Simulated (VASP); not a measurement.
# Settings for SnSe₂: band structure

SnSe₂, P-3m1 (no. 164), 3 atoms in the cell. PBE0; PAW potentials Sn_d, Se (PBE set). VASP 6.6.1.

Wanted: band energies at the path's corners within 0.02 eV; gap on the path within 0.01 eV.

What the run is for: bands; Accuracy asked: standard; Route: KPOINTS_OPT.

Band energies at the path's corners: the two highest filled and two next bands alone, counted from the valence top.

POSCAR:
```
SnSe2
1.0
    3.8110000000      0.0000000000      0.0000000000
   -1.9055000000      3.3004228138      0.0000000000
    0.0000000000      0.0000000000      6.1360000000
Sn Se
1 2
Direct
    0.0000000000      0.0000000000      0.0000000000
    0.6666666667      0.3333333333      0.7510000000
    0.3333333333      0.6666666667      0.2490000000
```

The series start from Plane-wave cutoff (eV): 280; k-point mesh: 4 × 4 × 2; k points a path segment: 6; Precision mode (PREC): Accurate; Bands in all (NBANDS): 26; FFT grid for exact exchange (PRECFOCK): Fast; Reduction of the exchange mesh (NKRED): 1. Each series keeps the choices made before it, and each single choice may use up half of a tolerance. Times cover all steps of a run.

## Plane-wave cutoff (eV)

| Plane-wave cutoff (eV) | Band energies at the path's corners, largest deviation (eV) | Gap on the path (eV) |
|---|---|---|
| 190 | 0.033 | 2.076 |
| 240 | 0.001 | 2.101 |
| 280 | 0.001 | 2.101 |
| 310 | 0.001 | 2.101 |
| 380 | 0.001 | 2.101 |
| 480 (reference) | 0.000 | 2.102 |

Chosen: 240, the loosest value from which every tighter one stays within half of the tolerance.

## k-point mesh

| k-point mesh | Band energies at the path's corners, largest deviation (eV) | Gap on the path (eV) |
|---|---|---|
| 2 × 2 × 1 | 0.526 | 1.907 |
| 4 × 4 × 2 | 0.076 | 2.101 |
| 4 × 4 × 4 | 0.081 | 2.120 |
| 6 × 6 × 4 (reference) | 0.000 | 2.107 |

Chosen: 6 × 6 × 4; the next looser run is off by more than half of the tolerance, so convergence isn't shown beyond this value.

## k points a path segment

| k points a path segment | Band energies at the path's corners, largest deviation (eV) | Gap on the path (eV) |
|---|---|---|
| 4 | 0.021 | 2.123 |
| 6 | 0.002 | 2.107 |
| 9 | 0.001 | 2.103 |
| 14 (reference) | 0.000 | 2.103 |

Chosen: 6.

## Precision mode (PREC)

| Precision mode (PREC) | Band energies at the path's corners, largest deviation (eV) | Gap on the path (eV) |
|---|---|---|
| SingleN | 0.004 | 2.110 |
| Normal | 0.001 | 2.107 |
| Accurate (reference) | 0.000 | 2.107 |

Chosen: SingleN.

A joint check of all choices isn't shown.

## The input

INCAR.step1:
```
SYSTEM = SnSe2
ALGO = Normal
EDIFF = 1E-5
EFERMI = MIDGAP
ENCUT = 240
GGA = PE
GGA_COMPAT = .False.
ISMEAR = 0
KPAR = 2
LASPH = .True.
LCHARG = .False.
LREAL = .False.
LWAVE = .True.
NBANDS = 26
NELM = 120
PREC = SingleN
SIGMA = 0.03
```

INCAR.step2, as INCAR.step1 but for:
```
- EDIFF = 1E-5
- LWAVE = .True.
+ AEXX = 0.25
+ EDIFF = 1E-6
+ HFRCUT = -1
+ ISTART = 1
+ LHFCALC = .True.
+ LWAVE = .False.
+ PRECFOCK = Fast
```

KPOINTS:
```
Automatic mesh
0
Gamma
  6 6 4
  0 0 0
```

KPOINTS_OPT:
```
path GMKGALHA,LM,KH
6
line-mode
reciprocal
 0.0000000000  0.0000000000  0.0000000000  G
 0.5000000000  0.0000000000  0.0000000000  M

 0.5000000000  0.0000000000  0.0000000000  M
 0.3333333333  0.3333333333  0.0000000000  K

 0.3333333333  0.3333333333  0.0000000000  K
 0.0000000000  0.0000000000  0.0000000000  G

 0.0000000000  0.0000000000  0.0000000000  G
 0.0000000000  0.0000000000  0.5000000000  A

 0.0000000000  0.0000000000  0.5000000000  A
 0.5000000000  0.0000000000  0.5000000000  L

 0.5000000000  0.0000000000  0.5000000000  L
 0.3333333333  0.3333333333  0.5000000000  H

 0.3333333333  0.3333333333  0.5000000000  H
 0.0000000000  0.0000000000  0.5000000000  A

 0.5000000000  0.0000000000  0.5000000000  L
 0.5000000000  0.0000000000  0.0000000000  M

 0.3333333333  0.3333333333  0.0000000000  K
 0.3333333333  0.3333333333  0.5000000000  H
```

Commands (each step's output is kept before the next begins):
```
cat potpaw_PBE.64/Sn_d/POTCAR potpaw_PBE.64/Se/POTCAR > POTCAR
cp INCAR.step1 INCAR
mpirun -np 2 vasp_std > vasp.out
cp INCAR.step2 INCAR
mpirun -np 2 vasp_std > vasp.out
```

Limits: Spin-orbit coupling is off, though it shifts bands of the heavy elements by a tenth of an eV or more; 6 points a segment give these numbers, but are too few to draw the bands.

The chosen input took VASP 6.6.1 1616 s on 2 cores (AMD EPYC 9R45 (Zen 5)), a shared host.

## An input that fails: fixed density with a functional that needs orbitals (with PRECFOCK = Fast)

VASP's message: Calculations where the Fock exchange is evaluated cannot be run with ICHARG>10. This includes hybrid-functional calculations, Hartree-Fock calculations, etc. Mind: To restart such a calculation, you need to provide the WAVECAR ….

Changes against the starting input:
```
(step 1)
- LWAVE = True
- LCHARG = False
- EDIFF = 1e-05
- NELM = 120
+ LHFCALC = True
+ AEXX = 0.25
+ LWAVE = False
+ LCHARG = True
+ EDIFF = 1e-06
+ NELM = 71
+ PRECFOCK = Fast
+ HFRCUT = -1
+ ISTART = 1
(step 2)
- NELM = 120
+ NELM = 71
+ ICHARG = 11
```
